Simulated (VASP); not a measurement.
# Relaxed cell of La3In with and without spin-orbit coupling

Aim: relax La3In with and without spin-orbit coupling. The starting structure is a measured crystal structure from the Crystallography Open Database. The first relaxation on each setting starts from this cell expanded by 3 % in volume.

Method: Kohn-Sham DFT with plane waves and PAW; PBEsol and PBEsol + spin-orbit coupling, in VASP 6.6.1.

**1. The starting structure**

Symmetry: Pm-3m, No. 221, cubic system. The conventional cell has a = 5.085 Å, b = 5.085 Å, c = 5.085 Å, α = 90.00°, β = 90.00°, γ = 90.00°. La has 8 La at 3.60 Å and 4 In at 3.60 Å nearest. Nearest to In lie 12 La at 3.60 Å. Farther neighbours are not listed.

Coordinates:

```xyz
4
Lattice="5.0854 0.0000 0.0000 0.0000 5.0854 0.0000 0.0000 0.0000 5.0854" Properties=species:S:1:pos:R:3 pbc="T T T"
La    2.5427    2.5427    0.0000
La    2.5427    0.0000    2.5427
La    0.0000    2.5427    2.5427
In    0.0000    0.0000    0.0000
```

**2. Relaxation without spin-orbit coupling**

This run starts from the cell of an earlier relaxation, which isn't shown; the restart sets up the plane waves anew.

The input, INCAR:

```
SYSTEM = La3In
PREC = Accurate
ENCUT = 450
EDIFF = 1E-06
NELM = 100
ISMEAR = 1
SIGMA = 0.15
LREAL = .FALSE.
ALGO = Normal
GGA = PS
NBANDS = 29
LASPH = .TRUE.
LORBIT = 11
LWAVE = .FALSE.
LCHARG = .FALSE.
KPAR = 8
IBRION = 2
NSW = 50
ISIF = 3
EDIFFG = -0.006
```

The input, POSCAR:

```
La3In
1.0
    4.9623646973      0.0000000000      0.0000000000
    0.0000000000      4.9623646973      0.0000000000
    0.0000000000      0.0000000000      4.9623646973
La In
3 1
Direct
    0.5000000000      0.5000000000      0.0000000000
    0.5000000000      0.0000000000      0.5000000000
    0.0000000000      0.5000000000      0.5000000000
    0.0000000000      0.0000000000      0.0000000000
```

The input, KPOINTS:

```
Automatic mesh
0
Gamma
6 6 6
0 0 0
```

The projector-augmented-wave data sets are La and In_d (PBE family, release 64).

The run is started by

```
> mpirun -np 8 vasp_std
```

The log of the run:

```text
[banner, memory and clock lines left out]
running    8 mpi-ranks, on    1 nodes
 distrk:  each k-point on    1 cores,    8 groups
 distr:  one band on    1 cores,    1 groups

 POSCAR found type information on POSCAR LaIn
 POSCAR found :  2 types and       4 ions
|                                                                             |
|           W    W    AA    RRRRR   N    N  II  N    N   GGGG   !!!           |
|           W    W   A  A   R    R  NN   N  II  NN   N  G    G  !!!           |
|           W    W  A    A  R    R  N N  N  II  N N  N  G       !!!           |
|           W WW W  AAAAAA  RRRRR   N  N N  II  N  N N  G  GGG   !            |
|           WW  WW  A    A  R   R   N   NN  II  N   NN  G    G                |
|           W    W  A    A  R    R  N    N  II  N    N   GGGG   !!!           |
|                                                                             |
|     For optimal performance we recommend to set                             |
|       NCORE = 2 up to number-of-cores-per-socket                            |
|     NCORE specifies how many cores store one orbital (NPAR=cpu/NCORE).      |
|     This setting can greatly improve the performance of VASP for DFT.       |
|     The default, NCORE=1 might be grossly inefficient on modern             |
|     multi-core architectures or massively parallel machines. Do your        |
|     Unfortunately you need to use the default for GW and RPA                |
|     calculations (for HF NCORE is supported but not extensively tested      |
|     yet).                                                                   |
|                                                                             |

|                                                                             |
|               ----> ADVICE to this user running VASP <----                  |
|                                                                             |
|     You enforced a specific xc type in the INCAR file but a different       |
|     [... a line on the potential file left out ...]
|     I HOPE YOU KNOW WHAT YOU ARE DOING!                                     |
|                                                                             |

 LDA part: xc-table for (Slater+PW92), standard interpolation
 POSCAR, INCAR and KPOINTS ok, starting setup
 FFT: planning ... GRIDC
 FFT: planning ... GRID_SOFT
 FFT: planning ... GRID
 WAVECAR not read
 entering main loop
       N       E                     dE             d eps       ncg     rms          rms(c)
DAV:   1     0.562887661362E+03    0.56289E+03   -0.15302E+04  1168   0.208E+03
DAV:   2     0.106186088338E+03   -0.45670E+03   -0.44595E+03  1760   0.458E+02
DAV:   3    -0.437041538755E+01   -0.11056E+03   -0.10862E+03  1706   0.284E+02
DAV:   4    -0.184287309469E+02   -0.14058E+02   -0.13650E+02  2200   0.975E+01
DAV:   5    -0.203613731296E+02   -0.19326E+01   -0.18789E+01  2296   0.334E+01    0.640E+00
DAV:   6    -0.203283738274E+02    0.32999E-01   -0.41084E+00  2000   0.163E+01    0.278E+00
DAV:   7    -0.203314540622E+02   -0.30802E-02   -0.66783E-01  2216   0.681E+00    0.110E+00
DAV:   8    -0.203291749673E+02    0.22791E-02   -0.10229E-01  2312   0.258E+00    0.200E-01
DAV:   9    -0.203306643652E+02   -0.14894E-02   -0.17548E-02  2264   0.101E+00    0.177E-01
DAV:  10    -0.203313578587E+02   -0.69349E-03   -0.52027E-03  2288   0.509E-01    0.960E-02
DAV:  11    -0.203316433953E+02   -0.28554E-03   -0.18169E-03  2248   0.284E-01    0.275E-02
DAV:  12    -0.203317126494E+02   -0.69254E-04   -0.49670E-04  2312   0.135E-01    0.217E-02
DAV:  13    -0.203317461809E+02   -0.33531E-04   -0.33693E-04  1968   0.113E-01    0.132E-02
DAV:  14    -0.203317487192E+02   -0.25383E-05   -0.47388E-05  1792   0.528E-02    0.318E-03
DAV:  15    -0.203317495196E+02   -0.80045E-06   -0.76421E-06  1648   0.185E-02
   1 F= -.20331750E+02 E0= -.20332182E+02  d E =-.203317E+02
 curvature:   0.00 expect dE= 0.000E+00 dE for cont linesearch  0.000E+00
 trial: gam= 0.00000 g(F)=  0.000E+00 g(S)=  0.934E-05 ort = 0.000E+00 (trialstep = 0.100E+01)
 search vector abs. value=  0.934E-05
 reached required accuracy - stopping structural energy minimisation
```

Elapsed: 17 s, on 8 MPI ranks of Intel Xeon Platinum 8488C (Sapphire Rapids), shared host; peak memory 2 GiB.

Lines that name or quote the potential files are left out of all logs, and their timing lines are given in words.

Parts of OUTCAR (step 2):

```text
ion  position               nearest neighbor table
   1  0.500  0.500  0.000-   2 3.51   3 3.51   4 3.51   2 3.51   3 3.51   2 3.51   4 3.51   2 3.51
                             3 3.51   4 3.51   3 3.51   4 3.51
   2  0.500  0.000  0.500-   1 3.51   3 3.51   4 3.51   1 3.51   4 3.51   1 3.51   3 3.51   1 3.51
                             3 3.51   4 3.51   4 3.51   3 3.51
   3  0.000  0.500  0.500-   1 3.51   2 3.51   4 3.51   1 3.51   4 3.51   2 3.51   4 3.51   4 3.51
                             1 3.51   2 3.51   1 3.51   2 3.51
   4  0.000  0.000  0.000-   1 3.51   2 3.51   3 3.51   2 3.51   3 3.51   1 3.51   3 3.51   3 3.51
                             1 3.51   2 3.51   2 3.51   1 3.51

  LATTYP: Found a simple cubic cell.
 ALAT       =     4.9623646973

 Subroutine GETGRP returns: Found 48 space group operations
 (whereof 48 operations were pure point group operations)

The static configuration has the point symmetry O_h .

 Found     20 irreducible k-points:

   k-points           NKPTS =     20   k-points in BZ     NKDIM =     20   number of bands    NBANDS=     29

   dimension x,y,z NGX =    36 NGY =   36 NGZ =   36
   dimension x,y,z NGXF=    72 NGYF=   72 NGZF=   72

   ENCUT  =  450.0 eV  33.07 Ry    5.75 a.u.   8.58  8.58  8.58*2*pi/ulx,y,z

   NELECT =      46.0000    total number of electrons

 k-points in reciprocal lattice and weights: Automatic mesh
   0.00000000  0.00000000  0.00000000       0.005
   0.16666667  0.00000000  0.00000000       0.028
   0.33333333  0.00000000  0.00000000       0.028
   0.50000000  0.00000000  0.00000000       0.014
   0.16666667  0.16666667  0.00000000       0.056
   0.33333333  0.16666667  0.00000000       0.111
   0.50000000  0.16666667  0.00000000       0.056
   0.33333333  0.33333333  0.00000000       0.056
   0.50000000  0.33333333  0.00000000       0.056
[...]
0.50000000  0.50000000  0.33333333       0.028
   0.50000000  0.50000000  0.50000000       0.005

 average (electrostatic) potential at core
       1 -95.1594       2 -95.1594       3 -95.1594       4 -91.6070

 E-fermi :   8.6882

 k-point     1 :       0.0000    0.0000    0.0000
  band No.  band energies     occupation
    ...
     20       7.7301      2.00000
     21       7.7301      2.00000
     22       7.7499      2.00000
     23       7.7499      2.00000
     24       7.7499      2.00000
     25       9.5987     -0.00000
     26       9.5987     -0.00000
     27       9.5987     -0.00000
     28      10.3009     -0.00000
     29      10.7612     -0.00000

 k-point     2 :       0.1667    0.0000    0.0000
  band No.  band energies     occupation
    ...
     20       7.4666      2.00000
     21       7.8153      2.00000
     22       7.8525      2.00000
     23       7.8525      2.00000
     24       8.0160      2.00000
     25       9.4549     -0.00000
     26       9.5060     -0.00000
     27       9.5060     -0.00000
     28      10.1947     -0.00000
     29      10.6491     -0.00000

 k-point     3 :       0.3333    0.0000    0.0000
  band No.  band energies     occupation
    ...
     19       6.6323      2.00000
     20       6.9926      2.00000
     21       7.9482      2.00000
     22       7.9482      2.00000
     23       7.9679      2.00000
     24       8.7638      0.25571
     25       9.6519     -0.00000
     26       9.6519     -0.00000
     27       9.6861     -0.00000
     28       9.9466     -0.00000
    ...

  Total        0.0160687      0.0160687      0.0160687     -0.0000000     -0.0000000      0.0000000
  in kB        0.2106815      0.2106815      0.2106815     -0.0000000     -0.0000000      0.0000000
  external PRESSURE =       0.2106815 kB  Pullay stress =       0.0000000 kB

  energy-cutoff  :      450.00
  volume of cell :      122.20
      direct lattice vectors                 reciprocal lattice vectors
     4.962364697  0.000000000  0.000000000     0.201516829  0.000000000  0.000000000
     0.000000000  4.962364697  0.000000000     0.000000000  0.201516829  0.000000000
     0.000000000  0.000000000  4.962364697     0.000000000  0.000000000  0.201516829

 POSITION                                       TOTAL-FORCE (eV/Angst)
 -----------------------------------------------------------------------------------
      2.48118      2.48118      0.00000         0.000000      0.000000      0.000000
      2.48118      0.00000      2.48118         0.000000      0.000000      0.000000
      0.00000      2.48118      2.48118         0.000000      0.000000      0.000000
      0.00000      0.00000      0.00000         0.000000      0.000000      0.000000
 -----------------------------------------------------------------------------------
    total drift:                                0.000000      0.000000      0.000000

  FREE ENERGIE OF THE ION-ELECTRON SYSTEM (eV)
  ---------------------------------------------------
  free  energy   TOTEN  =       -20.3317495196 eV

  energy  without entropy=      -20.3330460761  energy(sigma->0) =      -20.33218171

 reached required accuracy - stopping structural energy minimisation

 total charge
# of ion       s       p       d       f       tot
--------------------------------------------------
    1        2.082   5.538   0.964   0.101   8.685
    2        2.082   5.538   0.964   0.101   8.685
    3        2.082   5.538   0.964   0.101   8.685
    4        0.903   0.752   9.820   0.000  11.475
--------------------------------------------------
tot          7.148  17.365  12.713   0.303  37.529

[... 3 further parts left out ...]
```

The run shows no gap at this level; if that holds and bands cross the Fermi level widely, this k-mesh is coarse for it. The PAW data sets were made with PBE, which is usual practice but a small mismatch for other functionals. The run keeps the 48 symmetry operations of its start, so it cannot find a distortion of lower symmetry.

Without spin-orbit coupling the relaxed cell holds 30.550 Å³ an atom, with a = 4.962 Å.

**3. Relaxation with spin-orbit coupling**

Against step 2 the input has LNONCOLLINEAR = .TRUE., MAGMOM = 0 0 0 0 0 0 0 0 0 0 0 0, GGA_COMPAT = .FALSE. and LSORBIT = .TRUE. (also changed: NBANDS and LMAXMIX). This run starts from the cell of an earlier relaxation, which isn't shown; the restart sets up the plane waves anew.

INCAR, as its differences from that of step 2:

```diff
@@ -10,4 +10,9 @@
 GGA = PS
-NBANDS = 29
+LNONCOLLINEAR = .TRUE.
+MAGMOM = 0 0 0 0 0 0 0 0 0 0 0 0
+NBANDS = 58
+GGA_COMPAT = .FALSE.
 LASPH = .TRUE.
+LSORBIT = .TRUE.
+LMAXMIX = 6
 LORBIT = 11
```

The input, POSCAR:

```
La3In
1.0
    4.9604490444      0.0000000000      0.0000000000
    0.0000000000      4.9604490444      0.0000000000
    0.0000000000      0.0000000000      4.9604490444
La In
3 1
Direct
    0.5000000000      0.5000000000      0.0000000000
    0.5000000000      0.0000000000      0.5000000000
    0.0000000000      0.5000000000      0.5000000000
    0.0000000000      0.0000000000      0.0000000000
```

KPOINTS is that of step 2.

The run is started by

```
> mpirun -np 8 vasp_ncl
```

The log of the run:

```text
[banner, memory and clock lines left out]
running    8 mpi-ranks, on    1 nodes
[...]
[... a notice as in an earlier step ...]

 [... a notice as in an earlier step ...]

 LDA part: xc-table for (Slater+PW92), standard interpolation
 POSCAR, INCAR and KPOINTS ok, starting setup
[...]
entering main loop
       N       E                     dE             d eps       ncg     rms          rms(c)
DAV:   1     0.628991150137E+03    0.62899E+03   -0.14365E+04  2328   0.207E+03
DAV:   2     0.195789393012E+03   -0.43320E+03   -0.41688E+03  2952   0.486E+02
DAV:   3     0.104551465677E+02   -0.18533E+03   -0.18261E+03  3712   0.339E+02
DAV:   4    -0.172745759965E+02   -0.27730E+02   -0.26995E+02  4136   0.149E+02
[...]
DAV:  18    -0.212650119191E+02   -0.58102E-05   -0.43695E-05  3648   0.390E-02    0.125E-03
DAV:  19    -0.212650130994E+02   -0.11803E-05   -0.10647E-05  2864   0.296E-02    0.377E-04
DAV:  20    -0.212650133781E+02   -0.27868E-06   -0.29843E-06  2232   0.130E-02
   1 F= -.21265013E+02 E0= -.21265322E+02  d E =-.212650E+02  mag=    -0.0000     0.0000     0.0000
[...]
reached required accuracy - stopping structural energy minimisation
```

The job ended after 95 s (8 MPI ranks; peak memory 4.2 GiB; 12 min of CPU time).

From OUTCAR (step 3):

```text
  Total        0.0054472      0.0054472      0.0054472      0.0000000      0.0000000     -0.0000000
  in kB        0.0715026      0.0715026      0.0715026      0.0000000      0.0000000     -0.0000000
  external PRESSURE =       0.0715026 kB  Pullay stress =       0.0000000 kB

 POSITION                                       TOTAL-FORCE (eV/Angst)
 -----------------------------------------------------------------------------------
      2.48022      2.48022      0.00000         0.000000      0.000000      0.000000
      2.48022      0.00000      2.48022         0.000000      0.000000      0.000000
      0.00000      2.48022      2.48022         0.000000      0.000000      0.000000
      0.00000      0.00000      0.00000         0.000000      0.000000      0.000000
 -----------------------------------------------------------------------------------
    total drift:                                0.000000      0.000000      0.000000

  FREE ENERGIE OF THE ION-ELECTRON SYSTEM (eV)
  ---------------------------------------------------
  free  energy   TOTEN  =       -21.2650133781 eV

  energy  without entropy=      -21.2659400876  energy(sigma->0) =      -21.26532228

 magnetization (x)
# of ion       s       p       d       f       tot
--------------------------------------------------
    1       -0.000   0.000   0.000   0.000  -0.000
    2       -0.000   0.000  -0.000   0.000  -0.000
    3        0.000  -0.000  -0.000   0.000   0.000
    4        0.000   0.000  -0.000   0.000   0.000
--------------------------------------------------
tot         -0.000   0.000  -0.000   0.000  -0.000

 magnetization (y)
# of ion       s       p       d       f       tot
--------------------------------------------------
    1        0.000   0.000   0.000  -0.000   0.000
    2       -0.000   0.000  -0.000   0.000  -0.000
    3        0.000  -0.000   0.000   0.000   0.000
    4       -0.000  -0.000   0.000   0.000  -0.000
--------------------------------------------------
tot          0.000   0.000   0.000   0.000   0.000

 magnetization (z)
# of ion       s       p       d       f       tot
--------------------------------------------------
    1       -0.000  -0.000   0.000   0.000  -0.000
    2        0.000   0.000   0.000   0.000   0.000
    3       -0.000  -0.000  -0.000   0.000  -0.000
    4       -0.000  -0.000  -0.000   0.000  -0.000
--------------------------------------------------
tot         -0.000  -0.000   0.000   0.000  -0.000

[... 1 part as in an earlier step ...]

[... 3 further parts left out ...]
[key lines of the parts left out:]
E-fermi :   8.6964
```

With spin-orbit coupling the relaxed cell holds 30.514 Å³ an atom, with a = 4.960 Å.

**4. The runs compared**

```
                        run  volume (Å³/atom)   a (Å)  pressure left (GPa)  core minutes
without spin-orbit coupling             30.55  4.9624                0.021          6.93
   with spin-orbit coupling            30.514  4.9604                0.007          43.7
```

Core minutes are wall time times ranks, summed over the relaxations behind a row (those for a bulk modulus apart), on shared hosts.

**5. Outcome**

```
volume without spin-orbit coupling : 30.550 Å³/atom
volume with spin-orbit coupling    : 30.514 Å³/atom
```

In words: The run with spin-orbit coupling gives a volume -0.12 % from the one without. The relaxations stop with 0.021 and 0.007 GPa left; at a bulk modulus of 50 GPa, to name a scale, that difference alone shifts the volume by 0.03 %. The k mesh isn't tested here. GGA_COMPAT also differs between the two, which alone can make a change this small. Further runs on this material are not shown.

[Lines on the potential files, build, host, timing and source positions are cut from VASP's logs without a mark.]

[Logs are printed without paths, hosts, clocks, repeated set-up lines and the standing remarks that a program may print on its own settings, such as how far it seeks lower states.]

[Hosts, paths, dates, database ids (printed as entryN), source tags and the programs' standing remarks are cut or masked in the printed files.]
